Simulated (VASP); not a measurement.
# BaH2 (Pnma) in VASP: single point with r2SCAN

Aim: the single point of BaH2 with r2SCAN.

All numbers are computed with VASP 6.6.1; they aren't measurements. Logs are shortened: lines on timing, memory, paths and dates and some standing lists are left out, and cuts for length are marked.

### Step 1. The cell of the first run

The structure is orthorhombic, space group Pnma (No. 62). The conventional cell has a = 6.792 Å, b = 4.168 Å, c = 7.858 Å, α = 90.00°, β = 90.00°, γ = 90.00°. Within 3.3 Å of Ba (site symmetry m) lie 9 H at 2.50 to 3.00 Å. Within 3.6 Å of H (site symmetry m) lie 5 Ba at 2.68 to 3.00 Å and 10 H at 3.05 to 3.60 Å. H (site symmetry m) has 4 Ba at 2.50 to 2.68 Å and 8 H at 3.05 to 3.39 Å within 3.4 Å.

### Step 2. Single point, r2SCAN

The input, POSCAR:

```
BaH2
1.0
    6.7920000000      0.0000000000      0.0000000000
    0.0000000000      4.1680000000      0.0000000000
    0.0000000000      0.0000000000      7.8580000000
Ba H
4 8
Direct
    0.2602900000      0.2500000000      0.8886300000
    0.2397100000      0.7500000000      0.3886300000
    0.7602900000      0.2500000000      0.6113700000
    0.7397100000      0.7500000000      0.1113700000
    0.0430000000      0.2500000000      0.1740000000
    0.4570000000      0.7500000000      0.6740000000
    0.5430000000      0.2500000000      0.3260000000
    0.9570000000      0.7500000000      0.8260000000
    0.6460000000      0.2500000000      0.9135000000
    0.8540000000      0.7500000000      0.4135000000
    0.1460000000      0.2500000000      0.5865000000
    0.3540000000      0.7500000000      0.0865000000
```

The input, INCAR.step1:

```
ALGO = Normal
EDIFF = 1E-4
ENCUT = 520
GGA = PE
ISMEAR = 0
LASPH = T
LCHARG = F
LREAL = F
LUSENCCL = F
LWAVE = T
NBANDS = 36
NELM = 80
PREC = Accurate
SIGMA = 0.01
```

The input, INCAR.step2:

```
ALGO = Normal
EDIFF = 1E-7
ENCUT = 520
ISIF = 2
ISMEAR = 0
ISTART = 1
LASPH = T
LCHARG = T
LELF = T
LMIXTAU = T
LREAL = F
LUSENCCL = F
LVHAR = T
LWAVE = F
METAGGA = R2SCAN
NBANDS = 36
NELM = 80
PREC = Accurate
SIGMA = 0.01
```

The input, KPOINTS:

```
k-points
0
Gamma
  2 4 2
```

Potentials or basis: VASP PAW PBE potentials, release 64 (Ba_sv, H).

Launch:

```sh
> cat potpaw_PBE.64/Ba_sv/POTCAR potpaw_PBE.64/H/POTCAR > POTCAR
> cp INCAR.step1 INCAR
> mpirun -np 1 vasp_std > vasp.out
> cp INCAR.step2 INCAR
> mpirun -np 1 vasp_std > vasp.out
```

OUTCAR:

```text
EDIFF = 1E-7
   ENCUT = 520
   ISIF = 2
   ISMEAR = 0
   ISTART = 1
   LASPH = T
   LREAL = F
   METAGGA = R2SCAN
   NELM = 80
   PREC = Accurate

 ion  position               nearest neighbor table
   1  0.260  0.250  0.889-  11 2.50   9 2.63  12 2.68  12 2.68   5 2.68   3 4.03   3 4.03   4 4.24
                             4 4.24   2 4.45   2 4.45   2 4.45   2 4.45   4 4.46   4 4.46
   2  0.240  0.750  0.389-  12 2.50  10 2.63  11 2.68  11 2.68   6 2.68   4 4.03   4 4.03   3 4.24
                             3 4.24   1 4.45   1 4.45   1 4.45   1 4.45   3 4.46   3 4.46
   3  0.760  0.250  0.611-   9 2.50  11 2.63  10 2.68  10 2.68   7 2.68   1 4.03   1 4.03   2 4.24
                             2 4.24   4 4.45   4 4.45   4 4.45   4 4.45   2 4.46   2 4.46
   4  0.740  0.750  0.111-  10 2.50  12 2.63   9 2.68   9 2.68   8 2.68   2 4.03   2 4.03   1 4.24
                             1 4.24   3 4.45   3 4.45   3 4.45   3 4.45   1 4.46   1 4.46
   5  0.043  0.250  0.174-   1 2.68
   6  0.457  0.750  0.674-   2 2.68
   7  0.543  0.250  0.326-   3 2.68
   8  0.957  0.750  0.826-   4 2.68
   9  0.646  0.250  0.913-   3 2.50   1 2.63   4 2.68   4 2.68
  10  0.854  0.750  0.413-   4 2.50   2 2.63   3 2.68   3 2.68
  11  0.146  0.250  0.587-   1 2.50   3 2.63   2 2.68   2 2.68
  12  0.354  0.750  0.087-   2 2.50   4 2.63   1 2.68   1 2.68

  LATTYP: Found a simple orthorhombic cell.
 ALAT       =     4.1680000000
 B/A-ratio  =     1.6295585413
 C/A-ratio  =     1.8853166987

  Lattice vectors:

 A1 = (   0.0000000000,  -4.1680000000,   0.0000000000)
 A2 = (   6.7920000000,   0.0000000000,   0.0000000000)
 A3 = (   0.0000000000,   0.0000000000,   7.8580000000)

Analysis of symmetry for initial positions (statically):
=====================================================================
 Subroutine PRICEL returns:
 Original cell was already a primitive cell.

 Routine SETGRP: Setting up the symmetry group for a
 simple orthorhombic supercell.

 Subroutine GETGRP returns: Found  8 space group operations
 (whereof  2 operations were pure point group operations)
 out of a pool of  8 trial point group operations.

The static configuration has the point symmetry S_2 .
 The point group associated with its full space group is D_2h.

Analysis of symmetry for dynamics (positions and initial velocities):
=====================================================================
 Subroutine PRICEL returns:
 Original cell was already a primitive cell.

[... 127 lines left out ...]
   NUPDOWN=      -1.0000    fix difference up-down
   EMIN   =  10.00;   EMAX   =-10.00  energy-range for DOS
   EFERMI =   0.00;   METHOD = LEGACY
   ISMEAR =     0;   SIGMA  =   0.01  broadening in eV -4-tet -1-fermi 0-gaus
   EFERMI_NEDOS =   21; number of points for ismear=-14 and -15
   IALGO  =     38    algorithm
   IMIX   =      4    mixing-type and parameters
     AMIX     =   0.40;   BMIX     =  1.00
     AMIX_MAG =   1.60;   BMIX_MAG =  1.00
  volume/ion in A,a.u.               =      18.54       125.10
  Fermi-wavevector in a.u.,A,eV,Ry     =   0.981920  1.855560 13.118287  0.964167
  Thomas-Fermi vector in A             =   2.112963
   LORBIT       =      0    0 simple, 1 ext, 2 COOP (PROOUT), +10 PAW based schemes
   METAGGA = R2SCAN    functional components
   LHFCALC =     F    Hartree Fock is set to
   AEXX    =    0.0000 exact exchange contribution
   IVDW    =     0    specifies the selected vdW correction
   LEPSILON=     F    determine dielectric tensor
   LRPA    =     F    only Hartree local field effects (RPA)
 non-spin polarized calculation
 Gauss-broadening in eV      SIGMA  =   0.01
  energy-cutoff  :      520.00
  volume of cell :      222.45
 maximum number of plane-waves:      6031
 NGX is ok and might be reduce to    54
   NGX = 25   NGY = 15   NGZ = 29

 number of electron      47.9999999 magnetization

 Free energy of the ion-electron system (eV)
  ---------------------------------------------------
  ext. energy  EPLUGINS =         0.00000000
  ---------------------------------------------------
  free energy    TOTEN  =      -140.63229896 eV

  energy without entropy =     -140.63229896  energy(sigma->0) =     -140.63229896

 E-fermi :  -0.2319     XC(G=0):  -8.7100

 val. band max:       -0.3559488812   @ k =   0.0000   0.0000   0.0000
 cond. band min:       3.1364235486   @ k =   0.5000   0.2500   0.0000
 fundamental gap:      3.4923724298
 Fermi energy:        -0.2319484012

 k-point     1 :       0.0000    0.0000    0.0000
  band No.  band energies     occupation
      1     -27.1271      2.00000
      2     -27.0468      2.00000
      3     -27.0397      2.00000
      4     -27.0294      2.00000
      5     -12.4558      2.00000
      6     -12.2317      2.00000
[... 457 lines left out ...]
     35       6.3912      0.00000
     36       6.3912      0.00000

------------------------ aborting loop because EDIFF is reached ----------------------------------------

  FORCE on cell =-STRESS in cart. coord.  units (eV):
  Direction    XX          YY          ZZ          XY          YZ          ZX
  --------------------------------------------------------------------------------------
  -------------------------------------------------------------------------------------
  Total        1.1757629     -0.4506567      1.8757648      0.0000000      0.0000000      0.0000000
  in kB        8.4682353     -3.2457795     13.5098817      0.0000000      0.0000000      0.0000000
  external PRESSURE =       6.2441125 kB  Pullay stress =       0.0000000 kB

 VOLUME and BASIS-vectors are now :
 -----------------------------------------------------------------------------
  energy-cutoff  :      520.00
  volume of cell :      222.45
      direct lattice vectors                 reciprocal lattice vectors
     6.792000000  0.000000000  0.000000000     0.147232038  0.000000000  0.000000000
     0.000000000  4.168000000  0.000000000     0.000000000  0.239923225  0.000000000
     0.000000000  0.000000000  7.858000000     0.000000000  0.000000000  0.127258844

 POSITION                                       TOTAL-FORCE (eV/Angst)
 -----------------------------------------------------------------------------------
      1.76789      1.04200      6.98285         0.027566      0.000000      0.125612
      1.62811      3.12600      3.05385        -0.027566     -0.000000      0.125612
      5.16389      1.04200      4.80415         0.027566     -0.000000     -0.125612
      5.02411      3.12600      0.87515        -0.027566     -0.000000     -0.125612
      0.29206      1.04200      1.36729        -0.161680      0.000000      0.125129
      3.10394      3.12600      5.29629         0.161680      0.000000      0.125129
      3.68806      1.04200      2.56171        -0.161680      0.000000     -0.125129
      6.49994      3.12600      6.49071         0.161680      0.000000     -0.125129
      4.38763      1.04200      7.17828        -0.054129      0.000000      0.347782
      5.80037      3.12600      3.24928         0.054129      0.000000      0.347782
      0.99163      1.04200      4.60872        -0.054129      0.000000     -0.347782
      2.40437      3.12600      0.67972         0.054129      0.000000     -0.347782
 -----------------------------------------------------------------------------------
    total drift:                                0.000000      0.000000      0.000000

  FREE ENERGIE OF THE ION-ELECTRON SYSTEM (eV)
  ---------------------------------------------------
  free  energy   TOTEN  =      -140.6322989584 eV

  energy  without entropy=     -140.6322989584  energy(sigma->0) =     -140.63229896
```

OUTCAR.step1:

```text
EDIFF = 1E-4
   ENCUT = 520
   GGA = PE
   ISMEAR = 0
[... 722 lines left out ...]
      4.38763      1.04200      7.17828        -0.056106      0.000000      0.325414
      5.80037      3.12600      3.24928         0.056106     -0.000000      0.325414
      0.99163      1.04200      4.60872        -0.056106      0.000000     -0.325414
      2.40437      3.12600      0.67972         0.056106     -0.000000     -0.325414
 -----------------------------------------------------------------------------------
    total drift:                                0.000000      0.000000      0.000000

  FREE ENERGIE OF THE ION-ELECTRON SYSTEM (eV)
  ---------------------------------------------------
  free  energy   TOTEN  =       -40.4663313984 eV

  energy  without entropy=      -40.4663313984  energy(sigma->0) =      -40.46633140
```

It took 1.8 min on 1 × NVIDIA H100 80GB with 1 thread of AMD EPYC 7R13 (Zen 3), shared host; peak memory 1.4 GiB.

What came out:

```
Free energy            : -140.6323 eV
Pressure               : 0.6 GPa
Largest force          : 0.352 eV/Å
Band gap on the k mesh : 3.49 eV (least direct gap 3.95 eV)
```

Forces in eV/Å, atoms in the order of the input:
```
Ba   0.028  0.000  0.126
Ba  -0.028  0.000  0.126
Ba   0.028  0.000 -0.126
Ba  -0.028  0.000 -0.126
H   -0.162  0.000  0.125
H    0.162  0.000  0.125
H   -0.162  0.000 -0.125
H    0.162  0.000 -0.125
H   -0.054  0.000  0.348
H    0.054  0.000  0.348
H   -0.054  0.000 -0.348
H    0.054  0.000 -0.348
```

Caveat: the k points lie up to 0.46 Å⁻¹ apart; the PAW data sets were made with another functional, which shifts forces and pressure a little; spin-orbit coupling is left out, which moves the levels of the heavy elements.
